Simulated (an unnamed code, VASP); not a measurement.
# Cross-check of ZnTePbO between VASP and the unnamed code, part 2 of 2

Aim: how closely do two programs agree when they are given the same cell, functional and k mesh? The cell is invented: As first built, before any earlier steps moved the atoms: it takes the ZnCdTe2 structure with some of its atoms replaced by other elements, volume scaled by an estimate. It may not be a known or stable phase. The cell comes out of the VASP series on this material, whose earlier steps may have relaxed, scaled or displaced it; both programs get it as it stands.

VASP 6.6.1 and the unnamed code.

So far: Set-up; VASP: relaxation of cell and atoms, BLYP.

## Step 3: unnamed code: relaxation of cell and atoms, BLYP

Level of this step: the unnamed code beside VASP: Kohn-Sham DFT, plane waves, BLYP (unnamed code).

The unnamed code runs on its default PAW (the set named soft_2) files.

The same cell, functional (in two slightly different forms), mesh and smearing now go to the unnamed code, which takes its cutoff from its data sets.

Contents of input.yaml:

```yaml
crystal:
  lattice:
    - [2.1684166011, 1.2519359251, 6.7639421288]
    - [-2.1684166011, 1.2519359251, 6.7639421288]
    - [0.0, -2.5038718503, 6.7639421288]
  atoms:
    - { symbol: Pb, position: [0.0243179442, 0.0243179442, 0.0243179442] }
    - { symbol: Te, position: [0.8640905081, 0.8640905081, 0.8640905081] }
    - { symbol: Zn, position: [0.4802301771, 0.4802301771, 0.4802301771] }
    - { symbol: O, position: [0.3813613705, 0.3813613705, 0.3813613705] }
hamiltonian:
  xc: blyp
  pseudopotentials: { kind: paw }
kpoints:
  mp_grid: { grid: [6, 6, 6] }
scf:
  occupations: { method: fermi_dirac, width: 0.05 }
relax:
  f_tol: 0.01
  max_steps: 60
  cell: { stress_tol: 0.05 }
output:
  forces: true
  stress: true
```

Command:

```
dft run input.yaml --threads 4 --pin off --max-ram 9216MiB --backend cpu --events-out ev --progress --plain --runs-dir out
```

Numbers of over 12 decimals in the logs are rounded to 6 here.

The program printed:

```text
basis.fft_grid_basis auto: the FFT boxes are laid along the combinations [[1, 0, -1], [0, 1, -1], [0, 0, 1]] of the cell's own vectors, 4.337, 4.337 and 7.213 Å long. The dense box has 30×30×50 points. Along the cell's own vectors, as sized, it would have 50×50×50, 2.78 times as many. Of the 6 symmetry operations that the crystal satisfies within crystal.symmetry.tolerance (time reversal apart; of a slab, those that  [...]
Engine: dft, x86_64-unknown-linux-gnu
Pseudopotentials: kind: paw
Pseudopotential: Pb, paw, valence charge 14, recommended cutoff 420 eV (normal), Pb.paw
Pseudopotential: Te, paw, valence charge 16, recommended cutoff 420 eV (normal), Te.paw
Pseudopotential: Zn, paw, valence charge 12, recommended cutoff 420 eV (normal), Zn.paw
Pseudopotential: O, paw, valence charge 6, recommended cutoff 420 eV (normal), O.paw
Functional definition: BLYP
  parameter beta = 0.0042
  parameter a = 0.04918
  parameter b = 0.132
  parameter c = 0.2533
  parameter d = 0.349
  exchange = b88_x(beta = beta)
  correlation = lyp_c(a = a, b = b, c = c, d = d)
Crystal: 4 atoms, lattice volume = 110.173 Å³
Basis set: ecut = 420 eV, 2153 PW (Γ), FFT grids on a1−a3, a2−a3, a3, exchange–correlation on 60×60×100 points (8 copies of the dense FFT grid, shifted against one another)
Bands: 29, of which v1, the nominal top of the filled ones, is band 24 counted from 1 (23 counted from 0)
Symmetry: 6 space group operations
Space group: R3m (ITA 160), of the structure as read, at distance tolerance 4.8e-5 Å
k-points: 32 of 216 (time reversal used)
Non-local potential: Pb, projectors of the file, l = 0: 2, l = 1: 2, l = 2: 2, l = 3: 2
Non-local potential: Te, projectors of the file, l = 0: 2, l = 1: 2, l = 2: 2, l = 3: 2
Non-local potential: Zn, projectors of the file, l = 0: 2, l = 1: 2, l = 2: 3, l = 3: 1
Non-local potential: O, projectors of the file, l = 0: 2, l = 1: 2, l = 2: 1
PAW form: soft (Blöchl's): semilocal exchange-correlation on the pseudo side does not see the compensation charge
PAW frozen core: Pb, regenerated for the run's functional, and the local potential with it (the file was generated under x = pbe(κ = 0.804, μ = 0.219515), c = pbe(β = 0.066725))
PAW frozen core: Te, regenerated for the run's functional, and the local potential with it (the file was generated under x = pbe(κ = 0.804, μ = 0.219515), c = pbe(β = 0.066725))
PAW frozen core: Zn, regenerated for the run's functional, and the local potential with it (the file was generated under x = pbe(κ = 0.804, μ = 0.219515), c = pbe(β = 0.066725))
PAW frozen core: O, regenerated for the run's functional, and the local potential with it (the file was generated under x = pbe(κ = 0.804, μ = 0.219515), c = pbe(β = 0.066725))
PAW one-centre angular grid: Pb, 590 points (default); XC on 64 Gauss nodes
PAW one-centre angular grid: Te, 590 points (default); XC on 64 Gauss nodes
PAW one-centre angular grid: Zn, 590 points (default); XC on 64 Gauss nodes
PAW one-centre angular grid: O, 110 points (default); XC on 64 Gauss nodes
Initial density: superposition of atomic densities (neutral atoms: chi_scale 0, normalization atom), corrected by the library's trained network
Initial wavefunctions: pseudopotential atomic-orbital guess
Functional: x = b88, c = lyp
SCF iter   1: F=—  HF=-22830.478445 eV  |F-HF|=—  |Δ(HF+E_count)|=         —  Δρ=1.10e-2  dr2=1.25e-1  ethr=1.77e-3  ⟨swp⟩=6.5  Hψ=4457  notcnv=0
preconditioner: auto → Resta (q_TF=auto, 2.375 Å⁻¹)  ε∞=4.1  [insulator: Δε(μ)=1.443 eV  Ē_g=12.296 eV  σ=0.050 eV  W_gap=1.00  n_scr=28 (ndim 8)  ℏωp=21.8 eV  f_vac=0.125  D(μ)=0.00/eV (n_scr^D=0)  ε∞_Penn≈4.1]
SCF iter   2: F=—  HF=-22830.463548 eV  |F-HF|=—  |Δ(HF+E_count)|=   1.49e-2  Δρ=7.22e-3  dr2=5.48e-2  ethr=2.60e-4  ⟨swp⟩=2.8  Hψ=1977  notcnv=0  defer=11
SCF iter   3: F=—  HF=-22830.454719 eV  |F-HF|=—  |Δ(HF+E_count)|=   8.83e-3  Δρ=1.83e-3  dr2=3.48e-3  ethr=1.14e-4  ⟨swp⟩=2.0  Hψ=1321  notcnv=0  defer=11
SCF iter   4: F=—  HF=-22830.454336 eV  |F-HF|=—  |Δ(HF+E_count)|=   3.83e-4  Δρ=3.66e-4  dr2=2.24e-4  ethr=7.25e-6  ⟨swp⟩=2.8  Hψ=1756  notcnv=0  defer=11
SCF iter   5: F=—  HF=-22830.454356 eV  |F-HF|=—  |Δ(HF+E_count)|=   1.96e-5  Δρ=9.93e-5  dr2=1.84e-5  ethr=4.66e-7  ⟨swp⟩=2.0  Hψ=1685  notcnv=0  defer=11
SCF iter   6: F=—  HF=-22830.454388 eV  |F-HF|=—  |Δ(HF+E_count)|=   3.23e-5  Δρ=3.56e-5  dr2=1.68e-6  ethr=3.82e-8  ⟨swp⟩=2.0  Hψ=1310  notcnv=0  defer=11
SCF iter   7: F=—  HF=-22830.454390 eV  |F-HF|=—  |Δ(HF+E_count)|=   1.78e-6  Δρ=1.90e-5  dr2=2.43e-7  ethr=3.51e-9  ⟨swp⟩=2.0  Hψ=1333  notcnv=0  defer=11
SCF iter   8: F=—  HF=-22830.454390 eV  |F-HF|=—  |Δ(HF+E_count)|=   9.88e-8  Δρ=1.17e-5  dr2=1.09e-7  ethr=2.08e-10  ⟨swp⟩=5.0  Hψ=3551  notcnv=0
SCF iter   9: F=-22830.454390 eV  HF=-22830.454390 eV  |F-HF|=1.02e-8  |Δ(HF+E_count)|=   2.77e-8  Δρ=3.84e-6  dr2=1.77e-8  ethr=2.08e-10  ⟨swp⟩=4.9  Hψ=3084  notcnv=0
SCF 1 converged in 9 iterations: F = -22830.454390 eV  dr2 = 1.77e-8
  greatest PAW one-centre occupation: 0.999 electrons in one spin orbital (limit 2), on the Te atom at site 1 (counted from 0), in its partial waves of l = 2
relax step   1: F+E_penalty+E_count = -22830.45438972 eV  Δ(F+E_penalty+E_count) = +0.000e0 eV  max|allowed force component| = 4.653e-2 eV/Å  Δτ_max = 0.0000 Å  P = -0.129 GPa  Ω = 110.173 Å³  (9 SCF iters, dr2 threshold 1.00e-7 eV, accepted)
[...]
relax step   2: F+E_penalty+E_count = -22830.45484962 eV  Δ(F+E_penalty+E_count) = -4.599e-4 eV  max|allowed force component| = 3.457e-2 eV/Å  Δτ_max = 0.0077 Å  P = +0.021 GPa  Ω = 109.807 Å³  energy of the carried Pulay correction = +3.883e-4 eV  (6 SCF iters, dr2 threshold 1.35e-7 eV, accepted)
[...]
relax step   3: F+E_penalty+E_count = -22830.45496932 eV  Δ(F+E_penalty+E_count) = -1.197e-4 eV  max|allowed force component| = 2.590e-2 eV/Å  Δτ_max = 0.0058 Å  P = +0.027 GPa  Ω = 109.780 Å³  energy of the carried Pulay correction = +4.171e-4 eV  (6 SCF iters, dr2 threshold 7.47e-8 eV, accepted)
[...]
relax step   4: F+E_penalty+E_count = -22830.45488376 eV  Δ(F+E_penalty+E_count) = +8.557e-5 eV  max|allowed force component| = 8.102e-3 eV/Å  Δτ_max = 0.0029 Å  P = -0.007 GPa  Ω = 109.926 Å³  energy of the carried Pulay correction = +2.623e-4 eV  (6 SCF iters, dr2 threshold 4.19e-8 eV, accepted)
[...]
relax step   5: F+E_penalty+E_count = -22830.45462026 eV  Δ(F+E_penalty+E_count) = +2.635e-4 eV  max|allowed force component| = 8.071e-3 eV/Å  Δτ_max = 0.0000 Å  P = -0.011 GPa  Ω = 109.926 Å³  stress off target by 1.22e-2 GPa  SCF on the basis re-selected at this cell (its energy is not comparable with the rows above)  (7 SCF iters)
basis re-selected at this cell: Δ(F+E_penalty+E_count) = +2.635e-4 eV, ΔP = -0.003 GPa vs the last step (what re-selecting the basis moved, of the pressure what is left beyond the Pulay correction that the steps carried, after the strain that the cell walked since its last selection, with what the two solves' SCF thresholds leave and, on support functions, any second-order correction that the steps lacked; it is no m [...]
SCF converged after 7 iterations
Free energy (F): -22830.454620 eV
Harris-Foulkes:  -22830.454620 eV  (|F-HF|=1.09e-11)
Internal energy: -22830.454620 eV  (E = F + TS)
E sigma→0 (E₀):  -22830.454620 eV
Entropy (-TS):   -0.000000 eV (-0.000 meV/atom)
Fermi energy:    7.269677 eV
--- Per-component energies (eV) ---
  E_band       = -369.058497
  E_kinetic    = 771.081287
  E_local      = -5239.392649  (includes V_loc(G=0)·N_el)
  E_nonlocal   = 696.121935
  E_hartree    = 2457.239203
  E_xc         = -549.193740
  E_vxc        = -373.477618  (∫ρ·V_xc dr)
  E_paw        = -17114.407576  (= ΣΔE_a)
  E_vpaw       = -1137.871710  (= ΣTr[D̂ρ^β])
  E_aug_tail   = 0.001837  (compensation charges beyond the density's cutoff)
  E_ewald      = -3851.700076
  E_core_change = -0.204840  (= ΣΔE_core)
  E_smearing   = -0.000000  (= −TS)
  E_closure    = 0.000000  (closes the sum)
  Σ components = -22830.454620   (vs F -22830.454620, Δ=0.00e0)
--- Forces (eV/Å), atoms counted from 1 ---
  atom   1  Pb     0.00000000    -0.00000000     0.00091139
  atom   2  Te     0.00000000    -0.00000000     0.00595025
  atom   3  Zn    -0.00000000     0.00000000    -0.00807741
  atom   4  O     -0.00000000    -0.00000000     0.00119198
  max |Σ_I F_I| component: 2.38e-5 eV/Å
--- Stress (GPa, compression-positive) ---
       -0.012232       0.000000       0.000000
        0.000000      -0.012232      -0.000000
        0.000000      -0.000000      -0.007910
  P = ⅓ Tr σ = -0.0108 GPa (-0.108 kbar)
--- Relaxed structure (4 steps of the walk, 4 accepted, 1 SCFs on fresh bases) ---
  F+E_penalty+E_count = -22830.45462026 eV   max|allowed force component| = 8.071e-3 eV/Å   (the final SCF, on the basis selected at the relaxed cell)
  cell:  # Å, volume = 109.9261 Å³
    - [2.167837, 1.251601, 6.752377]
    - [-2.167837, 1.251601, 6.752377]
    - [0, -2.503203, 6.752377]
  atoms:
    - { symbol: Pb, position: [0.024451, 0.024451, 0.024451] }
    - { symbol: Te, position: [0.864045, 0.864045, 0.864045] }
    - { symbol: Zn, position: [0.480118, 0.480118, 0.480118] }
    - { symbol: O, position: [0.381386, 0.381386, 0.381386] }
```

Run time: 9.2 s. Hardware: 4 threads of Intel Xeon Platinum 8375C at 2.90GHz (Ice Lake), shared host; peak memory 0.53 GiB.

## Step 4: Comparison

Known differences besides the PAW data sets themselves: both relaxations stop at a tolerance, which leaves soft axes loose, and VASP keeps its plane-wave basis; the data sets hold 48 valence electrons in the unnamed code (default PAW (the set named soft_2) files) and 38 in VASP; the cutoff is 420 eV in the unnamed code and 520 eV in VASP; the unnamed code makes its cores anew for this functional, VASP keeps those of its PBE data sets; VASP leaves aspherical gradient terms in its spheres out (LASPH is not set), the unnamed code keeps them; VASP's log shows a relativistic correction to its local exchange, the unnamed code's none; the unnamed code adds a Pulay correction to the stress that steers its cell, VASP none. Total energies have different zeros and are not compared.

Compared:

```
                                         quantity  unnamed   VASP  difference
                                      volume (Å³)  109.93  110.27     -0.31 %
edge a after relaxation, in the typed setting (Å)   7.201   7.216     -0.20 %
```

The walks stopped with -0.01 GPa left in the unnamed code and -0.01 GPa in VASP; each walk ends within a tolerance, so the volume difference is uncertain by about these residues over the bulk modulus, most in soft cells.

## Step 5: Summary of results

- difference in volume (relaxation of cell and atoms, BLYP): -0.31 %

In words: The difference in volume is -0.31 % (relaxation of cell and atoms, BLYP), within the 1.2 % picked in this series as the mark of a large difference, as far as the stopping tolerances let one tell. Differences of this kind measure data sets and numerical settings, not the functional's error against experiment.

[Lines on the potential files, build, host, timing and source positions are cut from VASP's logs without a mark.]

[Logs are printed without paths, hosts, clocks, repeated set-up lines and the standing remarks that a program may print on its own settings, such as how far it seeks lower states.]

[Hosts, paths, dates, database ids (printed as entryN), source tags and the programs' standing remarks are cut or masked in the printed files.]
